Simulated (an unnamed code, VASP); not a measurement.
**BeS in two plane-wave programs**

Wanted: the spread between two codes on one cell, functional and k mesh. The cell is a member of a volume series, scaled by 0.985 from a relaxed one, so a pressure remains.

Main program and level: unnamed code; plane waves, with VASP 6.6.1 beside it; single point at LDA.

## Step 1: Set-up

Symmetry: F-43m, No. 216, cubic system. The conventional cell has a = 4.773 Å, b = 4.773 Å, c = 4.773 Å, α = 90.00°, β = 90.00°, γ = 90.00°. Nearest to S lie 4 Be at 2.07 Å. Nearest to Be lie 4 S at 2.07 Å. Farther neighbours and most contacts between anions are not listed.

As a file:

```xyz
2
Lattice="0.0000 2.3863 2.3863 2.3863 0.0000 2.3863 2.3863 2.3863 0.0000" Properties=species:S:1:pos:R:3 pbc="T T T"
S     1.1931    1.1931    1.1931
Be    0.0000    0.0000    0.0000
```

## Step 2: VASP: single point, LDA, volume scaled by 0.985

With cell and atoms fixed, the geometry can't cause a difference; cores, projectors, grids and the points listed under the comparison can.

Lines of VASP's logs that name or quote its potential files are left out.

The input asks for a relaxation, which ended at its first step since no free force or stress exceeded the threshold; so it serves as a single point.

The input, INCAR:

```
SYSTEM = BeS
PREC = Accurate
ENCUT = 500
EDIFF = 1E-06
NELM = 100
ISMEAR = 0
SIGMA = 0.03
LREAL = .FALSE.
ALGO = Normal
GGA = CA
NBANDS = 10
LORBIT = 11
LWAVE = .FALSE.
LCHARG = .FALSE.
KPAR = 4
IBRION = 2
NSW = 30
ISIF = 4
EDIFFG = -0.01
```

The input, POSCAR:

```
BeS
1.0
    0.0000000000      2.3862734438      2.3862734438
    2.3862734438      0.0000000000      2.3862734438
    2.3862734438      2.3862734438      0.0000000000
S Be
1 1
Direct
    0.2500000000      0.2500000000      0.2500000000
    0.0000000000      0.0000000000      0.0000000000
```

The input, KPOINTS:

```
Automatic mesh
0
Gamma
8 8 8
0 0 0
```

PAW data sets: S and Be (LDA family, release 64).

Run with:

```console
> mpirun -np 4 vasp_std
```

Numbers of over 12 decimals in the logs are rounded to 6 here.

The program printed:

```text
[banner, memory and clock lines left out]
running    4 mpi-ranks, on    1 nodes
 distrk:  each k-point on    1 cores,    4 groups
 distr:  one band on    1 cores,    1 groups

 POSCAR found type information on POSCAR S Be
 POSCAR found :  2 types and       2 ions
 LDA part: xc-table for (Slater(with rela. corr.)+CA(PZ))
 , standard interpolation
 POSCAR, INCAR and KPOINTS ok, starting setup
 FFT: planning ... GRIDC
 FFT: planning ... GRID_SOFT
 FFT: planning ... GRID
 WAVECAR not read
 entering main loop
       N       E                     dE             d eps       ncg     rms          rms(c)
DAV:   1     0.167459734807E+02    0.16746E+02   -0.38214E+03   580   0.669E+02
DAV:   2    -0.105494954293E+02   -0.27295E+02   -0.26779E+02   798   0.112E+02
DAV:   3    -0.114096346433E+02   -0.86014E+00   -0.85930E+00   738   0.213E+01
DAV:   4    -0.114139115542E+02   -0.42769E-02   -0.42764E-02   724   0.169E+00
DAV:   5    -0.114139400211E+02   -0.28467E-04   -0.28467E-04   732   0.132E-01    0.612E+00
DAV:   6    -0.112170227909E+02    0.19692E+00   -0.14075E-01   646   0.186E+00    0.401E+00
DAV:   7    -0.111402483019E+02    0.76774E-01   -0.17596E-01   650   0.212E+00    0.799E-01
DAV:   8    -0.111399880409E+02    0.26026E-03   -0.70448E-03   670   0.516E-01    0.184E-01
DAV:   9    -0.111399475017E+02    0.40539E-04   -0.25246E-04   720   0.109E-01    0.728E-02
DAV:  10    -0.111399448469E+02    0.26548E-05   -0.19407E-05   676   0.230E-02    0.121E-02
DAV:  11    -0.111399462615E+02   -0.14146E-05   -0.15012E-06   626   0.903E-03    0.779E-03
DAV:  12    -0.111399462530E+02    0.85166E-08   -0.36017E-08   340   0.129E-03
   1 F= -.11139946E+02 E0= -.11139946E+02  d E =-.111399E+02
 curvature:   0.00 expect dE= 0.000E+00 dE for cont linesearch  0.000E+00
 trial: gam= 0.00000 g(F)=  0.122E-48 g(S)=  0.519E-33 ort = 0.000E+00 (trialstep = 0.100E+01)
 search vector abs. value=  0.100E-09
 reached required accuracy - stopping structural energy minimisation
```

Parts of OUTCAR (step 2):

```text
ion  position               nearest neighbor table
   1  0.250  0.250  0.250-   2 2.07   2 2.07   2 2.07   2 2.07
   2  0.000  0.000  0.000-   1 2.07   1 2.07   1 2.07   1 2.07

  LATTYP: Found a face centered cubic cell.
 ALAT       =     4.7725468876

 Subroutine GETGRP returns: Found 24 space group operations
 (whereof 24 operations were pure point group operations)

The static configuration has the point symmetry T_d .

 Found     29 irreducible k-points:

   k-points           NKPTS =     29   k-points in BZ     NKDIM =     29   number of bands    NBANDS=     10

   dimension x,y,z NGX =    28 NGY =   28 NGZ =   28
   dimension x,y,z NGXF=    56 NGYF=   56 NGZF=   56

   ENCUT  =  500.0 eV  36.75 Ry    6.06 a.u.   6.15  6.15  6.15*2*pi/ulx,y,z

   NELECT =       8.0000    total number of electrons

 k-points in reciprocal lattice and weights: Automatic mesh
   0.00000000  0.00000000  0.00000000       0.002
   0.12500000  0.00000000  0.00000000       0.016
   0.25000000  0.00000000  0.00000000       0.016
   0.37500000  0.00000000  0.00000000       0.016
   0.50000000  0.00000000  0.00000000       0.008
   0.12500000  0.12500000  0.00000000       0.012
   0.25000000  0.12500000  0.00000000       0.047
   0.37500000  0.12500000  0.00000000       0.047
   0.50000000  0.12500000  0.00000000       0.047
[...]
-0.37500000  0.50000000  0.12500000       0.023
  -0.25000000  0.50000000  0.25000000       0.012

 average (electrostatic) potential at core
       1 -86.3133       2 -31.2344

 E-fermi :   4.7527

 k-point     1 :       0.0000    0.0000    0.0000
  band No.  band energies     occupation
      1      -9.4467      2.00000
      2       4.5424      2.00000
      3       4.5424      2.00000
      4       4.5424      2.00000
      5      10.0619      0.00000
      6      10.0619      0.00000
      7      10.0619      0.00000
      8      10.6328      0.00000
      9      17.4522      0.00000
    ...

 k-point     2 :       0.1250    0.0000    0.0000
  band No.  band energies     occupation
      1      -9.2566      2.00000
      2       3.2651      2.00000
      3       4.3228      2.00000
      4       4.3228      2.00000
      5      10.0889      0.00000
      6      10.4440      0.00000
      7      10.4440      0.00000
      8      11.9017      0.00000
      9      16.6902      0.00000
    ...

 k-point     3 :       0.2500    0.0000    0.0000
  band No.  band energies     occupation
      1      -8.7285      2.00000
      2       1.0386      2.00000
      3       3.8925      2.00000
      4       3.8925      2.00000
      5      10.0991      0.00000
      6      11.0115      0.00000
      7      11.0115      0.00000
      8      14.0052      0.00000
      9      16.4307      0.00000
    ...

  Total        0.2700174      0.2700174      0.2700174      0.0000000     -0.0000000     -0.0000000
  in kB       15.9188495     15.9188495     15.9188495      0.0000000     -0.0000000     -0.0000000
  external PRESSURE =      15.9188495 kB  Pullay stress =       0.0000000 kB

  energy-cutoff  :      500.00
  volume of cell :       27.18
      direct lattice vectors                 reciprocal lattice vectors
     0.000000000  2.386273444  2.386273444    -0.209531729  0.209531729  0.209531729
     2.386273444  0.000000000  2.386273444     0.209531729 -0.209531729  0.209531729
     2.386273444  2.386273444  0.000000000     0.209531729  0.209531729 -0.209531729

 POSITION                                       TOTAL-FORCE (eV/Angst)
 -----------------------------------------------------------------------------------
      1.19314      1.19314      1.19314        -0.000000     -0.000000     -0.000000
      0.00000      0.00000      0.00000         0.000000      0.000000      0.000000
 -----------------------------------------------------------------------------------
    total drift:                               -0.000000     -0.000000     -0.000000

  FREE ENERGIE OF THE ION-ELECTRON SYSTEM (eV)
  ---------------------------------------------------
  free  energy   TOTEN  =       -11.1399462530 eV

  energy  without entropy=      -11.1399462530  energy(sigma->0) =      -11.13994625

 reached required accuracy - stopping structural energy minimisation

 total charge
# of ion       s       p       d       tot
------------------------------------------
    1        1.304   2.544   0.000   3.848
    2        0.401   0.710   0.000   1.111
--------------------------------------------------
tot          1.705   3.254   0.000   4.959

[... 3 further parts left out ...]
```

CONTCAR:

```
BeS
   1.00000000000000
     0.0000000000000000    2.3862734437999999    2.3862734437999999
     2.3862734437999999    0.0000000000000000    2.3862734437999999
     2.3862734437999999    2.3862734437999999    0.0000000000000000
  S               Be
     1     1
Direct
     0.2500000000000000    0.2500000000000000    0.2500000000000000
     0.0000000000000000    0.0000000000000000    0.0000000000000000
```

The run keeps the 24 symmetry operations of its start, so it cannot find a distortion of lower symmetry.

## Step 3: unnamed code: single point, LDA, volume scaled by 0.985

The unnamed code runs on its default PAW (the set named soft_2) files.

The same cell, functional (in two slightly different forms), mesh and smearing now go to the unnamed code, which takes its cutoff from its data sets.

The input, input.yaml:

```yaml
crystal:
  lattice:
    - [0.0, 2.38627344, 2.38627344]
    - [2.38627344, 0.0, 2.38627344]
    - [2.38627344, 2.38627344, 0.0]
  atoms:
    - { symbol: S, position: [0.25, 0.25, 0.25] }
    - { symbol: Be, position: [0.0, 0.0, 0.0] }
hamiltonian:
  xc: lda
  pseudopotentials: { kind: paw }
kpoints:
  mp_grid: { grid: [8, 8, 8] }
scf:
  occupations: { method: gaussian, width: 0.03 }
  n_extra_bands: 4
output:
  forces: true
  stress: true
  eigenvalues: true
```

Run with:

```console
> dft run input.yaml --threads 2 --pin off --max-ram 4608MiB --backend cpu --events-out ev --progress --plain --runs-dir out
```

The program printed:

```text
scf.n_extra_bands = 4 over 4 filled bands (N_el = 8.0): the run solves 8 bands
Engine: dft, aarch64-unknown-linux-gnu
Pseudopotentials: kind: paw
Pseudopotential: S, paw, valence charge 6, recommended cutoff 420 eV (normal), S.paw
Pseudopotential: Be, paw, valence charge 2, recommended cutoff 420 eV (normal), Be.paw
Functional definition: SPW92
  exchange = slater_x
  correlation = pw_c
Crystal: 2 atoms, lattice volume = 27.176 Å³
Basis set: ecut = 420 eV, 531 PW (Γ)
Bands: 8, of which v1, the nominal top of the filled ones, is band 4 counted from 1 (3 counted from 0)
Symmetry: 24 space group operations
Space group: F-43m (ITA 216), of the structure as read, at distance tolerance 3.0e-5 Å
k-points: 29 of 512 (time reversal used)
Non-local potential: S, projectors of the file, l = 0: 2, l = 1: 2, l = 2: 2
Non-local potential: Be, projectors of the file, l = 0: 2, l = 1: 2, l = 2: 1
PAW form: soft (Blöchl's): semilocal exchange-correlation on the pseudo side does not see the compensation charge
PAW frozen core: S, regenerated for the run's functional, and the local potential with it (the file was generated under x = pbe(κ = 0.804, μ = 0.219515), c = pbe(β = 0.066725))
PAW frozen core: Be, regenerated for the run's functional, and the local potential with it (the file was generated under x = pbe(κ = 0.804, μ = 0.219515), c = pbe(β = 0.066725))
PAW one-centre angular grid: S, 110 points (default); XC on 64 Gauss nodes
PAW one-centre angular grid: Be, 110 points (default); XC on 64 Gauss nodes
Initial density: superposition of atomic densities (neutral atoms: chi_scale 0, normalization atom), corrected by the library's trained network
Initial wavefunctions: pseudopotential atomic-orbital guess
Functional: x = slater, c = lda
SCF iter   1: F=—  HF=-960.017945 eV  |F-HF|=—  |Δ(HF+E_count)|=         —  Δρ=4.69e-3  dr2=3.63e-3  ethr=1.77e-3  ⟨swp⟩=5.5  Hψ=1937  notcnv=0
preconditioner: auto → none  [insulator: Δε(μ)=2.765 eV  Ē_g=12.935 eV  σ=0.030 eV  W_gap=1.00  n_scr=0 (ndim 8)  ℏωp=20.1 eV  f_vac=0.000  D(μ)=0.00/eV (n_scr^D=0)  ε∞_Penn≈3.4]
SCF iter   2: F=—  HF=-960.017098 eV  |F-HF|=—  |Δ(HF+E_count)|=   8.46e-4  Δρ=2.23e-3  dr2=7.60e-4  ethr=4.54e-5  ⟨swp⟩=1.1  Hψ=466  notcnv=0
SCF iter   3: F=—  HF=-960.016928 eV  |F-HF|=—  |Δ(HF+E_count)|=   1.70e-4  Δρ=3.37e-4  dr2=3.84e-5  ethr=9.50e-6  ⟨swp⟩=1.5  Hψ=258  notcnv=0
SCF iter   4: F=—  HF=-960.016915 eV  |F-HF|=—  |Δ(HF+E_count)|=   1.31e-5  Δρ=5.53e-5  dr2=5.43e-7  ethr=4.79e-7  ⟨swp⟩=2.3  Hψ=332  notcnv=0
iter 5 did not close the SCF: its close was put off for the readings that it lacked (scf_convergence_deferred on its scf_iter line)
SCF iter   5: F=-960.016915 eV  HF=-960.016915 eV  |F-HF|=8.96e-9  |Δ(HF+E_count)|=   3.33e-8  Δρ=1.03e-5  dr2=2.11e-8  ethr=6.79e-9  ⟨swp⟩=1.6  Hψ=253  notcnv=0
SCF iter   6: F=-960.016915 eV  HF=-960.016915 eV  |F-HF|=1.79e-9  |Δ(HF+E_count)|=  9.42e-10  Δρ=2.69e-6  dr2=2.51e-9  ethr=2.64e-10  ⟨swp⟩=2.4  Hψ=803  notcnv=0
SCF 1 converged in 6 iterations: F = -960.016915 eV  dr2 = 2.51e-9
  greatest PAW one-centre occupation: 0.839 electrons in one spin orbital (limit 2), on the S atom at site 0 (counted from 0), in its partial waves of l = 0
SCF converged after 6 iterations
Free energy (F): -960.016915 eV
Harris-Foulkes:  -960.016915 eV  (|F-HF|=1.79e-9)
Internal energy: -960.016915 eV  (E = F + TS)
E sigma→0 (E₀):  -960.016915 eV
Fermi energy:    7.128486 eV
--- Per-component energies (eV) ---
  E_band       = 3.145747
  E_kinetic    = 130.199054
  E_local      = -111.577375  (includes V_loc(G=0)·N_el)
  E_nonlocal   = 34.159222
  E_hartree    = 33.743931
  E_xc         = -116.930750
  E_vxc        = -109.955220  (∫ρ·V_xc dr)
  E_paw        = -624.092113  (= ΣΔE_a)
  E_vpaw       = -7.168048  (= ΣTr[D̂ρ^β])
  E_aug_tail   = 0.000001  (compensation charges beyond the density's cutoff)
  E_ewald      = -305.702370
  E_core_change = 0.183485  (= ΣΔE_core)
  E_smearing   = -0.000000  (= −TS)
  E_closure    = 0.000000  (closes the sum)
  Σ components = -960.016915   (vs F -960.016915, Δ=0.00e0)
--- Forces (eV/Å), atoms counted from 1 ---
  atom   1  S      0.00000000     0.00000000    -0.00000000
  atom   2  Be     0.00000000    -0.00000000     0.00000000
  max |Σ_I F_I| component: 3.84e-16 eV/Å
--- Stress (GPa, compression-positive) ---
        1.568171      -0.000000      -0.000000
        0.000000       1.568171       0.000000
       -0.000000       0.000000       1.568171
  P = ⅓ Tr σ = 1.5682 GPa (15.682 kbar)
--- Band table (eV; the first three rows and the last of 29) ---
  k-point 0: bands = ["-8.2688", "5.7335", "5.7335", "5.7335", "11.2249", "11.2249", "11.2249", "11.8046"]
  k-point 1: bands = ["-8.0790", "4.4555", "5.5141", "5.5141", "11.2539", "11.6049", "11.6049", "13.0696"]
  k-point 2: bands = ["-7.5520", "2.2293", "5.0840", "5.0840", "11.2630", "12.1687", "12.1687", "15.1736"]
  k-point 28: bands = ["-5.8456", "1.3013", "1.5419", "2.0859", "12.0701", "13.5901", "14.1583", "14.7621"]
```

Elapsed: 0.9 s, on 2 threads of Arm Neoverse N1, shared host; peak memory 0.25 GiB.

In the SCF lines HF is the Harris–Foulkes energy and dr2 the Hartree energy of the density residual, in eV; the loop may stop once dr2 is under the threshold and the program's other checks hold. Hψ counts applications of the Hamiltonian.

The run ends at a pressure of 1.57 GPa.

## Step 4: Side by side

Known differences besides the potentials themselves: the two LDA forms differ slightly; the cutoff is 420 eV in the unnamed code and 500 eV in VASP; VASP's log shows a relativistic correction to its local exchange, the unnamed code's none. Total energies have different zeros and are not compared.

The two programs side by side:

| quantity | unnamed code | VASP | difference |
| --- | --- | --- | --- |
| pressure (GPa) | 1.57 | 1.59 | -0.02 |
| gap on the k mesh (eV) | 2.790 | 2.797 | -0.007 |

A gap on the mesh is an upper bound, since the band edges may lie between its points. The unnamed code's pressure holds a Pulay correction of 0.02 GPa; VASP's holds none.

## Step 5: Other set-ups

Further runs change the set-up of one program: the unnamed code's method, potentials or start, or VASP's data sets, cutoff or form of LDA. The table gives the unnamed code less VASP for each quantity, since a change that brings one quantity closer may part another.

| run | pressure (GPa) | gap on the k mesh (eV) |
| --- | --- | --- |
| as above | -0.024 | -0.0067 |
| unnamed code's all-electron LAPW method | -0.060 | -0.0056 |

The further unnamed-code run took 4.6 s on 2 threads of Arm Neoverse N1, shared host.

## Step 6: unnamed code: single point, LDA, volume scaled by 1.015

With cell and atoms fixed, the geometry can't cause a difference; cores, projectors, grids and the points listed under the comparison can. The cell compared in this pair holds 28.00 Å³, against 27.18 Å³ for the pair before.

The cell is a member of a volume series, scaled by 1.015 from a relaxed one, so a pressure remains.

input.yaml, the sections that differ from step 3:

```yaml
crystal:
  lattice:
    - [0.0, 2.4102577, 2.4102577]
    - [2.4102577, 0.0, 2.4102577]
    - [2.4102577, 2.4102577, 0.0]
  atoms:
    - { symbol: S, position: [0.25, 0.25, 0.25] }
    - { symbol: Be, position: [0.0, 0.0, 0.0] }
# hamiltonian, kpoints, scf, output: as in step 3
```

The program printed:

```text
[...]
Crystal: 2 atoms, lattice volume = 28.004 Å³
Basis set: ecut = 420 eV, 537 PW (Γ)
Bands: 8, of which v1, the nominal top of the filled ones, is band 4 counted from 1 (3 counted from 0)
Symmetry: 24 space group operations
[...]
k-points: 29 of 512 (time reversal used)
[...]
Free energy (F): -960.016910 eV
[...]
Internal energy: -960.016910 eV  (E = F + TS)
E sigma→0 (E₀):  -960.016910 eV
Fermi energy:    6.806040 eV
[...]
--- Stress (GPa, compression-positive) ---
       -1.497014      -0.000000      -0.000000
        0.000000      -1.497014       0.000000
       -0.000000       0.000000      -1.497014
  P = ⅓ Tr σ = -1.4970 GPa (-14.970 kbar)
--- Band table (eV; the first three rows and the last of 29) ---
[...]
[key lines of the parts left out:]
SCF converged after 6 iterations
```

Run time: 0.96 s. Hardware: 2 threads; peak memory 0.25 GiB; 1.5 s of CPU time.

The run ends at a pressure of -1.50 GPa.

## Step 7: VASP: single point, LDA, volume scaled by 1.015

The same cell, functional (in two slightly different forms), mesh and smearing now go to VASP, with its own data sets and cutoff.

The input asks for a relaxation, which ended at its first step since no free force or stress exceeded the threshold; so it serves as a single point.

INCAR is that of step 2.

The input, POSCAR:

```
BeS
1.0
    0.0000000000      2.4102576985      2.4102576985
    2.4102576985      0.0000000000      2.4102576985
    2.4102576985      2.4102576985      0.0000000000
S Be
1 1
Direct
    0.2500000000      0.2500000000      0.2500000000
    0.0000000000      0.0000000000      0.0000000000
```

KPOINTS is that of step 2.

Run with:

```console
> mpirun -np 4 vasp_std
```

The program printed:

```text
[... set-up lines as in an earlier step ...]
 entering main loop
       N       E                     dE             d eps       ncg     rms          rms(c)
DAV:   1     0.170780223700E+02    0.17078E+02   -0.37595E+03   580   0.662E+02
DAV:   2    -0.104829063710E+02   -0.27561E+02   -0.25936E+02   806   0.110E+02
DAV:   3    -0.113876470528E+02   -0.90474E+00   -0.90350E+00   700   0.215E+01
DAV:   4    -0.113929506389E+02   -0.53036E-02   -0.53028E-02   776   0.190E+00
[...]
DAV:  10    -0.111403725764E+02    0.23087E-05   -0.23424E-05   692   0.241E-02    0.120E-02
DAV:  11    -0.111403739798E+02   -0.14033E-05   -0.19822E-06   626   0.977E-03    0.667E-03
DAV:  12    -0.111403739861E+02   -0.63703E-08   -0.38104E-08   346   0.147E-03
   1 F= -.11140374E+02 E0= -.11140374E+02  d E =-.111404E+02
[...]
reached required accuracy - stopping structural energy minimisation
```

Hardware: 4 MPI ranks of AMD EPYC 9R14 (Zen 4), shared host.

Parts of OUTCAR (step 7):

```text
  Total       -0.2575919     -0.2575919     -0.2575919      0.0000000     -0.0000000     -0.0000000
  in kB      -14.7374527    -14.7374527    -14.7374527      0.0000000     -0.0000000     -0.0000000
  external PRESSURE =     -14.7374527 kB  Pullay stress =       0.0000000 kB

 POSITION                                       TOTAL-FORCE (eV/Angst)
 -----------------------------------------------------------------------------------
      1.20513      1.20513      1.20513        -0.000000     -0.000000     -0.000000
      0.00000      0.00000      0.00000         0.000000      0.000000      0.000000
 -----------------------------------------------------------------------------------
    total drift:                                0.000000      0.000000      0.000000

  FREE ENERGIE OF THE ION-ELECTRON SYSTEM (eV)
  ---------------------------------------------------
  free  energy   TOTEN  =       -11.1403739861 eV

  energy  without entropy=      -11.1403739861  energy(sigma->0) =      -11.14037399

[... 2 parts as in an earlier step ...]

[... 2 further parts left out ...]
[key lines of the parts left out:]
E-fermi :   4.3803
```

## Step 8: Side by side

The two programs side by side:

| quantity | unnamed code | VASP | difference |
| --- | --- | --- | --- |
| pressure (GPa) | -1.50 | -1.47 | -0.02 |
| gap on the k mesh (eV) | 2.858 | 2.865 | -0.007 |

A gap on the mesh is an upper bound, since the band edges may lie between its points. The unnamed code's pressure holds a Pulay correction of 0.01 GPa; VASP's holds none.

[end of part 1 of 2]

[Lines on the potential files, build, host, timing and source positions are cut from VASP's logs without a mark.]

[Logs are printed without paths, hosts, clocks, repeated set-up lines and the standing remarks that a program may print on its own settings, such as how far it seeks lower states.]

[Hosts, paths, dates, database ids (printed as entryN), source tags and the programs' standing remarks are cut or masked in the printed files.]
